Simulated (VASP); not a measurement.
# Mn3Si: how cutoff and mesh change the relaxed cell

How far does the relaxed cell of Mn3Si depend on cutoff and k mesh? The starting structure is a measured crystal structure from the Crystallography Open Database. The first relaxation on each setting starts from this cell expanded by 3 % in volume.

Main program and level: VASP 6.6.1; Kohn-Sham DFT with plane waves and PAW; PBEsol.

### 1. Set-up

It takes space group Fm-3m (No. 225, cubic). The conventional cell has a = 5.722 Å, b = 5.722 Å, c = 5.722 Å, α = 90.00°, β = 90.00°, γ = 90.00°. Mn has 4 Mn at 2.48 Å and 4 Si at 2.48 Å nearest. Nearest to Mn lie 8 Mn at 2.48 Å and 6 Si at 2.86 Å. Nearest to Si lie 14 Mn at 2.48 to 2.86 Å. Farther neighbours are not listed.

Coordinates:

```xyz
4
Lattice="0.0000 2.8610 2.8610 2.8610 0.0000 2.8610 2.8610 2.8610 0.0000" Properties=species:S:1:pos:R:3 pbc="T T T"
Mn    4.2915    4.2915    4.2915
Mn    1.4305    1.4305    1.4305
Mn    2.8610    2.8610    2.8610
Si    0.0000    0.0000    0.0000
```

### 2. Reference relaxation

This run starts from the cell of an earlier relaxation, which isn't shown; the restart sets up the plane waves anew.

INCAR reads:

```
SYSTEM = Mn3Si
PREC = Accurate
ENCUT = 450
EDIFF = 1E-06
NELM = 100
ISMEAR = 1
SIGMA = 0.15
LREAL = .FALSE.
ALGO = Normal
GGA = PS
NBANDS = 29
ISPIN = 2
MAGMOM = 4 -4 4 0
LMAXMIX = 4
LORBIT = 11
LWAVE = .FALSE.
LCHARG = .FALSE.
KPAR = 4
IBRION = 2
NSW = 50
ISIF = 3
EDIFFG = -0.004
```

POSCAR reads:

```
Mn3Si
1.0
    0.0000000000      2.7826019526      2.7826019526
    2.7826019526      0.0000000000      2.7826019526
    2.7826019526      2.7826019526      0.0000000000
Mn Si
3 1
Direct
    0.7500000000      0.7500000000      0.7500000000
    0.2500000000      0.2500000000      0.2500000000
    0.5000000000      0.5000000000      0.5000000000
    0.0000000000      0.0000000000      0.0000000000
```

KPOINTS reads:

```
Automatic mesh
0
Gamma
12 12 12
0 0 0
```

PAW data sets: Mn_pv and Si (PBE family, release 64).

Started as:

```
$ mpirun -np 4 vasp_std
```

The program printed:

```text
[banner, memory and clock lines left out]
running    4 mpi-ranks, on    1 nodes
 distrk:  each k-point on    1 cores,    4 groups
 distr:  one band on    1 cores,    1 groups

 POSCAR found type information on POSCAR MnSi
 POSCAR found :  2 types and       4 ions
|                                                                             |
|               ----> ADVICE to this user running VASP <----                  |
|                                                                             |
|     You enforced a specific xc type in the INCAR file but a different       |
|     [... a line on the potential file left out ...]
|     I HOPE YOU KNOW WHAT YOU ARE DOING!                                     |
|                                                                             |

 LDA part: xc-table for (Slater+PW92), standard interpolation
 POSCAR, INCAR and KPOINTS ok, starting setup
 FFT: planning ... GRIDC
 FFT: planning ... GRID_SOFT
 FFT: planning ... GRID
 WAVECAR not read
 entering main loop
       N       E                     dE             d eps       ncg     rms          rms(c)
DAV:   1     0.465168288800E+03    0.46517E+03   -0.22398E+04  8552   0.175E+03
DAV:   2    -0.109052511136E+02   -0.47607E+03   -0.46102E+03  8397   0.516E+02
DAV:   3    -0.377626170357E+02   -0.26857E+02   -0.25943E+02  9016   0.139E+02
DAV:   4    -0.383305389953E+02   -0.56792E+00   -0.56484E+00  9385   0.203E+01
DAV:   5    -0.383433018589E+02   -0.12763E-01   -0.12762E-01  9359   0.321E+00    0.347E+01
DAV:   6    -0.386501146048E+02   -0.30681E+00   -0.56892E+01  9341   0.686E+01    0.260E+01
DAV:   7    -0.434619394078E+02   -0.48118E+01   -0.60410E+01 10170   0.847E+01    0.349E+01
DAV:   8    -0.363878249722E+02    0.70741E+01   -0.30078E+01  9916   0.436E+01    0.688E+00
DAV:   9    -0.367849936765E+02   -0.39717E+00   -0.35318E+00  9996   0.177E+01    0.102E+01
DAV:  10    -0.363121892243E+02    0.47280E+00   -0.18062E+00  9700   0.161E+01    0.301E+00
DAV:  11    -0.362917675470E+02    0.20422E-01   -0.23011E-01  8828   0.457E+00    0.170E+00
DAV:  12    -0.363003978693E+02   -0.86303E-02   -0.40548E-02 10327   0.180E+00    0.103E+00
DAV:  13    -0.363080187566E+02   -0.76209E-02   -0.17922E-02  9857   0.108E+00    0.793E-01
DAV:  14    -0.363184554745E+02   -0.10437E-01   -0.26439E-02 10462   0.122E+00    0.639E-01
DAV:  15    -0.363264019806E+02   -0.79465E-02   -0.25269E-02 10957   0.114E+00    0.492E-01
DAV:  16    -0.363307075717E+02   -0.43056E-02   -0.36947E-02 10578   0.142E+00    0.410E-01
DAV:  17    -0.363302151563E+02    0.49242E-03   -0.96406E-03  9035   0.929E-01    0.275E-01
DAV:  18    -0.363313163260E+02   -0.11012E-02   -0.89310E-03 10303   0.789E-01    0.879E-02
DAV:  19    -0.363313810712E+02   -0.64745E-04   -0.29790E-04  8817   0.141E-01    0.209E-02
DAV:  20    -0.363313632191E+02    0.17852E-04   -0.15110E-04 10204   0.106E-01    0.459E-02
DAV:  21    -0.363313824420E+02   -0.19223E-04   -0.14289E-04  9825   0.104E-01    0.706E-03
DAV:  22    -0.363313832555E+02   -0.81350E-06   -0.54791E-06  7273   0.234E-02
   1 F= -.36331383E+02 E0= -.36331244E+02  d E =-.363314E+02  mag=     1.0591
 curvature:   0.00 expect dE= 0.000E+00 dE for cont linesearch  0.000E+00
 trial: gam= 0.00000 g(F)=  0.803E-46 g(S)=  0.627E-03 ort = 0.000E+00 (trialstep = 0.100E+01)
 search vector abs. value=  0.627E-03
 bond charge predicted
       N       E                     dE             d eps       ncg     rms          rms(c)
DAV:   1    -0.363525593156E+02   -0.21177E-01   -0.32363E-01  8525   0.661E+00    0.138E+00
DAV:   2    -0.363354788315E+02    0.17080E-01   -0.18795E-01  8755   0.420E+00    0.761E-01
DAV:   3    -0.363316303521E+02    0.38485E-02   -0.17115E-02  8720   0.132E+00    0.216E-01
DAV:   4    -0.363314342111E+02    0.19614E-03   -0.85597E-04  9004   0.210E-01    0.131E-01
DAV:   5    -0.363316522482E+02   -0.21804E-03   -0.16756E-03 10525   0.577E-01    0.257E-01
DAV:   6    -0.363313086822E+02    0.34357E-03   -0.11000E-03 10410   0.473E-01    0.290E-02
DAV:   7    -0.363313172952E+02   -0.86130E-05   -0.74242E-05  9647   0.105E-01    0.520E-02
DAV:   8    -0.363313060381E+02    0.11257E-04   -0.41485E-05 10135   0.905E-02    0.139E-02
DAV:   9    -0.363313051317E+02    0.90645E-06   -0.64622E-06  7964   0.272E-02
   2 F= -.36331305E+02 E0= -.36331150E+02  d E =0.781239E-04  mag=     1.0678
 trial-energy change:    0.000078  1 .order    0.000062   -0.000627    0.000750
 step:   0.4376(harm=  0.4551)  dis= 0.00000  next Energy=   -36.331519 (dE=-0.136E-03)
 bond charge predicted
       N       E                     dE             d eps       ncg     rms          rms(c)
DAV:   1    -0.363382825892E+02   -0.69766E-02   -0.10268E-01  8520   0.374E+00    0.772E-01
DAV:   2    -0.363328673655E+02    0.54152E-02   -0.59876E-02  8755   0.237E+00    0.433E-01
DAV:   3    -0.363316173335E+02    0.12500E-02   -0.55524E-03  8730   0.748E-01    0.117E-01
DAV:   4    -0.363315605489E+02    0.56785E-04   -0.28243E-04  9200   0.111E-01    0.724E-02
DAV:   5    -0.363316160915E+02   -0.55543E-04   -0.52418E-04 10013   0.270E-01    0.152E-01
DAV:   6    -0.363315203721E+02    0.95719E-04   -0.29627E-04 10151   0.209E-01    0.176E-02
DAV:   7    -0.363315230163E+02   -0.26442E-05   -0.25385E-05  9356   0.722E-02    0.253E-02
DAV:   8    -0.363315204671E+02    0.25492E-05   -0.12206E-05  8728   0.517E-02    0.751E-03
DAV:   9    -0.363315211621E+02   -0.69497E-06   -0.24695E-06  6490   0.164E-02
   3 F= -.36331521E+02 E0= -.36331374E+02  d E =-.137907E-03  mag=     1.0627
 curvature:  -0.23 expect dE=-0.225E-06 dE for cont linesearch -0.225E-06
 trial: gam= 0.00000 g(F)=  0.391E-46 g(S)=  0.988E-06 ort =-0.249E-04 (trialstep = 0.888E+00)
 search vector abs. value=  0.988E-06
 reached required accuracy - stopping structural energy minimisation
```

Elapsed: 73 s, on 4 MPI ranks of AMD EPYC 9R45, shared host; peak memory 0.92 GiB.

The logs omit lines about the potential files and the build; timing stands in the text.

OUTCAR, selected parts (step 2):

```text
ion  position               nearest neighbor table
   1  0.750  0.750  0.750-   3 2.41   3 2.41   3 2.41   4 2.41   4 2.41   4 2.41   4 2.41   3 2.41
                             2 2.78   2 2.78   2 2.78   2 2.78   2 2.78   2 2.78
   2  0.250  0.250  0.250-   4 2.41   4 2.41   4 2.41   3 2.41   3 2.41   3 2.41   4 2.41   3 2.41
                             1 2.78   1 2.78   1 2.78   1 2.78   1 2.78   1 2.78
   3  0.500  0.500  0.500-   2 2.41   2 2.41   2 2.41   1 2.41   1 2.41   1 2.41   2 2.41   1 2.41
                             4 2.78   4 2.78   4 2.78   4 2.78   4 2.78   4 2.78
   4  0.000  0.000  0.000-   1 2.41   1 2.41   1 2.41   2 2.41   2 2.41   2 2.41   2 2.41   1 2.41
                             3 2.78   3 2.78   3 2.78   3 2.78   3 2.78   3 2.78

  LATTYP: Found a face centered cubic cell.
 ALAT       =     5.5652039052

 Subroutine GETGRP returns: Found 48 space group operations
 (whereof 48 operations were pure point group operations)

The static configuration has the point symmetry O_h .

 Found     72 irreducible k-points:

   k-points           NKPTS =     72   k-points in BZ     NKDIM =     72   number of bands    NBANDS=     29

   dimension x,y,z NGX =    28 NGY =   28 NGZ =   28
   dimension x,y,z NGXF=    56 NGYF=   56 NGZF=   56

   ENCUT  =  450.0 eV  33.07 Ry    5.75 a.u.   6.81  6.81  6.81*2*pi/ulx,y,z

   NELECT =      43.0000    total number of electrons

 k-points in reciprocal lattice and weights: Automatic mesh
   0.00000000  0.00000000  0.00000000       0.001
   0.08333333  0.00000000  0.00000000       0.005
   0.16666667  0.00000000  0.00000000       0.005
   0.25000000  0.00000000  0.00000000       0.005
   0.33333333  0.00000000  0.00000000       0.005
   0.41666667  0.00000000  0.00000000       0.005
   0.50000000  0.00000000  0.00000000       0.002
   0.08333333  0.08333333  0.00000000       0.003
   0.16666667  0.08333333  0.00000000       0.014
[...]
-0.33333333  0.50000000  0.16666667       0.007
  -0.25000000  0.50000000  0.25000000       0.003

 average (electrostatic) potential at core
       1 -62.9524       2 -62.9523       3 -63.2228       4 -77.4119

 E-fermi :  11.2675

 spin component 1
 k-point     1 :       0.0000    0.0000    0.0000
  band No.  band energies     occupation
    ...
     14       7.3101      1.00000
     15       7.3101      1.00000
     16       8.5954      1.00000
     17       8.5954      1.00000
     18       8.5954      1.00000
     19      11.3231      0.20878
     20      11.3231      0.20878
     21      11.9998     -0.00000
     22      11.9998     -0.00000
     23      11.9998     -0.00000
    ...

 k-point     2 :       0.0833    0.0000    0.0000
  band No.  band energies     occupation
    ...
     14       7.5432      1.00000
     15       7.5432      1.00000
     16       8.5627      1.00000
     17       8.5887      1.00000
     18       8.5887      1.00000
     19      11.3062      0.28922
     20      11.3062      0.28922
     21      11.8560     -0.00000
     22      11.9085     -0.00000
     23      11.9085     -0.00000
    ...

 k-point     3 :       0.1667    0.0000    0.0000
  band No.  band energies     occupation
    ...
     16       8.4502      1.00000
     17       8.5807      1.00000
     18       8.5807      1.00000
     19      11.2511      0.59166
     20      11.2511      0.59166
     21      11.5623     -0.00892
     22      11.6881     -0.00027
     23      11.6881     -0.00027
     24      12.5943     -0.00000
     25      12.5943     -0.00000
    ...

 k-point     4 :       0.2500    0.0000    0.0000
  band No.  band energies     occupation
    ...
     16       8.3223      1.00000
     17       8.6545      1.00000
     18       8.6545      1.00000
     19      11.1236      1.02039
     20      11.1236      1.02039
     21      11.3124      0.25853
     22      11.4601     -0.03496
     23      11.4601     -0.03496
     24      12.4409     -0.00000
     25      12.4409     -0.00000
    ...

 k-point     5 :       0.3333    0.0000    0.0000
  band No.  band energies     occupation
    ...
     17       9.0005      1.00000
     18       9.0005      1.00000
     19      10.9011      1.00149
     20      10.9011      1.00149
     21      11.1038      1.03217
     22      11.3245      0.20249
     23      11.3245      0.20249
     24      12.2195     -0.00000
     25      12.2195     -0.00000
     26      13.0249     -0.00000
    ...

 k-point     6 :       0.4167    0.0000    0.0000
  band No.  band energies     occupation
    ...
     19      10.7063      1.00000
     20      10.7063      1.00000
     21      10.8308      1.00015
     22      11.2315      0.69681
     23      11.2315      0.69681
     24      12.0076     -0.00000
     25      12.0076     -0.00000
     26      12.3903     -0.00000
     27      16.2591      0.00000
     28      16.2591      0.00000
    ...

  Total        0.0052251      0.0052251      0.0052251      0.0000000     -0.0000000     -0.0000000
  in kB        0.1946810      0.1946810      0.1946810      0.0000000     -0.0000000     -0.0000000
  external PRESSURE =       0.1946810 kB  Pullay stress =       0.0000000 kB

  energy-cutoff  :      450.00
  volume of cell :       43.00
      direct lattice vectors                 reciprocal lattice vectors
     0.000000000  2.780669089  2.780669089    -0.179812838  0.179812838  0.179812838
     2.780669089 -0.000000000  2.780669089     0.179812838 -0.179812838  0.179812838
     2.780669089  2.780669089 -0.000000000     0.179812838  0.179812838 -0.179812838

 POSITION                                       TOTAL-FORCE (eV/Angst)
 -----------------------------------------------------------------------------------
      4.17100      4.17100      4.17100        -0.000000     -0.000000     -0.000000
      1.39033      1.39033      1.39033         0.000000      0.000000      0.000000
      2.78067      2.78067      2.78067         0.000000     -0.000000      0.000000
      0.00000      0.00000     -0.00000         0.000000     -0.000000      0.000000
 -----------------------------------------------------------------------------------
    total drift:                               -0.000000     -0.000000     -0.000000

  FREE ENERGIE OF THE ION-ELECTRON SYSTEM (eV)
  ---------------------------------------------------
  free  energy   TOTEN  =       -36.3315211621 eV

  energy  without entropy=      -36.3310805569  energy(sigma->0) =      -36.33137429

 reached required accuracy - stopping structural energy minimisation

 total charge
# of ion       s       p       d       tot
------------------------------------------
    1        0.366   6.408   5.304  12.078
    2        0.366   6.408   5.304  12.078
    3        0.406   6.409   5.145  11.960
    4        0.727   0.940   0.000   1.667
--------------------------------------------------
tot          1.865  20.165  15.753  37.783

 magnetization (x)
# of ion       s       p       d       tot
------------------------------------------
    1       -0.005  -0.014  -0.602  -0.621
    2       -0.005  -0.014  -0.602  -0.621
    3        0.020   0.024   2.195   2.238
    4        0.020   0.017   0.000   0.037
--------------------------------------------------
tot          0.029   0.012   0.992   1.033

[... 6 further parts left out ...]
```

CONTCAR:

```
Mn3Si
   1.00000000000000
     0.0000000000000000    2.7806690889202379    2.7806690889202379
     2.7806690889202379   -0.0000000000000000    2.7806690889202379
     2.7806690889202379    2.7806690889202379   -0.0000000000000000
  Mn              Si
     3     1
Direct
     0.7500000000000000    0.7500000000000000    0.7500000000000000
     0.2500000000000000    0.2500000000000000    0.2500000000000000
     0.5000000000000000    0.5000000000000000    0.5000000000000000
     0.0000000000000000    0.0000000000000000    0.0000000000000000
```

The PAW data sets were made with PBE, which is usual practice but a small mismatch for other functionals. The run keeps the 24 symmetry operations of its start, so it cannot find a distortion of lower symmetry.

The reference relaxation ends at 10.750 Å³ an atom.

### 3. Relaxation with a cutoff of 270 eV

Against step 2 the input has ENCUT = 270. This run starts from the cell of an earlier relaxation, which isn't shown; the restart sets up the plane waves anew.

Edit INCAR of step 2 so:

```diff
@@ -2,3 +2,3 @@
 PREC = Accurate
-ENCUT = 450
+ENCUT = 270
 EDIFF = 1E-06
```

POSCAR reads:

```
Mn3Si
1.0
    0.0000000000      2.7522254196      2.7522254196
    2.7522254196      0.0000000000      2.7522254196
    2.7522254196      2.7522254196      0.0000000000
Mn Si
3 1
Direct
    0.7500000000      0.7500000000      0.7500000000
    0.2500000000      0.2500000000      0.2500000000
    0.5000000000      0.5000000000      0.5000000000
    0.0000000000      0.0000000000      0.0000000000
```

KPOINTS is that of step 2.

Started as:

```
$ mpirun -np 4 vasp_std
```

The program printed:

```text
[banner, memory and clock lines left out]
running    4 mpi-ranks, on    1 nodes
[...]
[... a notice as in an earlier step ...]

 LDA part: xc-table for (Slater+PW92), standard interpolation
 POSCAR, INCAR and KPOINTS ok, starting setup
[...]
entering main loop
       N       E                     dE             d eps       ncg     rms          rms(c)
DAV:   1     0.358794275392E+03    0.35879E+03   -0.17146E+04  8901   0.130E+03
DAV:   2    -0.180349412261E+02   -0.37683E+03   -0.36281E+03  8407   0.423E+02
DAV:   3    -0.377324938422E+02   -0.19698E+02   -0.19093E+02  9183   0.111E+02
DAV:   4    -0.380802371703E+02   -0.34774E+00   -0.34666E+00  9230   0.145E+01
[...]
DAV:  20    -0.362311657561E+02   -0.22818E-04   -0.59789E-04  9968   0.219E-01    0.405E-02
DAV:  21    -0.362311843357E+02   -0.18580E-04   -0.69886E-05  9171   0.732E-02    0.118E-02
DAV:  22    -0.362311844335E+02   -0.97782E-07   -0.17955E-06  4953   0.158E-02
   1 F= -.36231184E+02 E0= -.36230979E+02  d E =-.362312E+02  mag=     1.1396
[...]
DAV:  10    -0.362300587733E+02    0.28705E-06   -0.93135E-07  4246   0.878E-03
   2 F= -.36230059E+02 E0= -.36229755E+02  d E =0.112566E-02  mag=     1.1621
 trial-energy change:    0.001126  1 .order    0.001038   -0.001675    0.003750
 step:   0.2887(harm=  0.3087)  dis= 0.00000  next Energy=   -36.231424 (dE=-0.240E-03)
[...]
N       E                     dE             d eps       ncg     rms          rms(c)
DAV:   1    -0.362591405400E+02   -0.29081E-01   -0.42709E-01  8540   0.746E+00    0.156E+00
DAV:   2    -0.362365881155E+02    0.22552E-01   -0.23394E-01  8802   0.458E+00    0.834E-01
DAV:   3    -0.362329363748E+02    0.36517E-02   -0.24565E-02  8662   0.161E+00    0.635E-01
DAV:   4    -0.362320742125E+02    0.86216E-03   -0.91588E-03  9245   0.998E-01    0.308E-01
[...]
DAV:   8    -0.362314292142E+02   -0.79952E-05   -0.38828E-05 10437   0.947E-02    0.373E-02
DAV:   9    -0.362314236886E+02    0.55255E-05   -0.26763E-05  9177   0.792E-02    0.619E-03
DAV:  10    -0.362314240441E+02   -0.35542E-06   -0.66429E-07  4221   0.711E-03
   3 F= -.36231424E+02 E0= -.36231201E+02  d E =-.239611E-03  mag=     1.1462
[...]
reached required accuracy - stopping structural energy minimisation
```

Run time: 45 s. Hardware: 4 MPI ranks; peak memory 0.66 GiB.

From OUTCAR (step 3):

```text
  Total        0.0095894      0.0095894      0.0095894      0.0000000      0.0000000      0.0000000
  in kB        0.3693152      0.3693152      0.3693152      0.0000000      0.0000000      0.0000000
  external PRESSURE =       0.3693152 kB  Pullay stress =       0.0000000 kB

 POSITION                                       TOTAL-FORCE (eV/Angst)
 -----------------------------------------------------------------------------------
      4.12525      4.12525      4.12525        -0.000000     -0.000000     -0.000000
      1.37508      1.37508      1.37508        -0.000000      0.000000      0.000000
      2.75016      2.75016      2.75016         0.000000      0.000000     -0.000000
      0.00000      0.00000      0.00000        -0.000000     -0.000000      0.000000
 -----------------------------------------------------------------------------------
    total drift:                               -0.000000     -0.000000     -0.000000

  FREE ENERGIE OF THE ION-ELECTRON SYSTEM (eV)
  ---------------------------------------------------
  free  energy   TOTEN  =       -36.2314240441 eV

  energy  without entropy=      -36.2307536239  energy(sigma->0) =      -36.23120057

 magnetization (x)
# of ion       s       p       d       tot
------------------------------------------
    1       -0.005  -0.013  -0.461  -0.479
    2       -0.005  -0.013  -0.461  -0.479
    3        0.017   0.021   2.005   2.043
    4        0.019   0.013   0.000   0.032
--------------------------------------------------
tot          0.026   0.008   1.082   1.116

[... 2 parts as in an earlier step ...]

[... 2 further parts left out ...]
[key lines of the parts left out:]
E-fermi :  11.7349
```

With a cutoff of 270 eV the cell ends at 10.400 Å³ an atom, -3.26 % from the reference.

(Continued in part 2 of 2.)

[Lines on the potential files, build, host, timing and source positions are cut from VASP's logs without a mark.]

[Logs are printed without paths, hosts, clocks, repeated set-up lines and the standing remarks that a program may print on its own settings, such as how far it seeks lower states.]

[Hosts, paths, dates, database ids (printed as entryN), source tags and the programs' standing remarks are cut or masked in the printed files.]
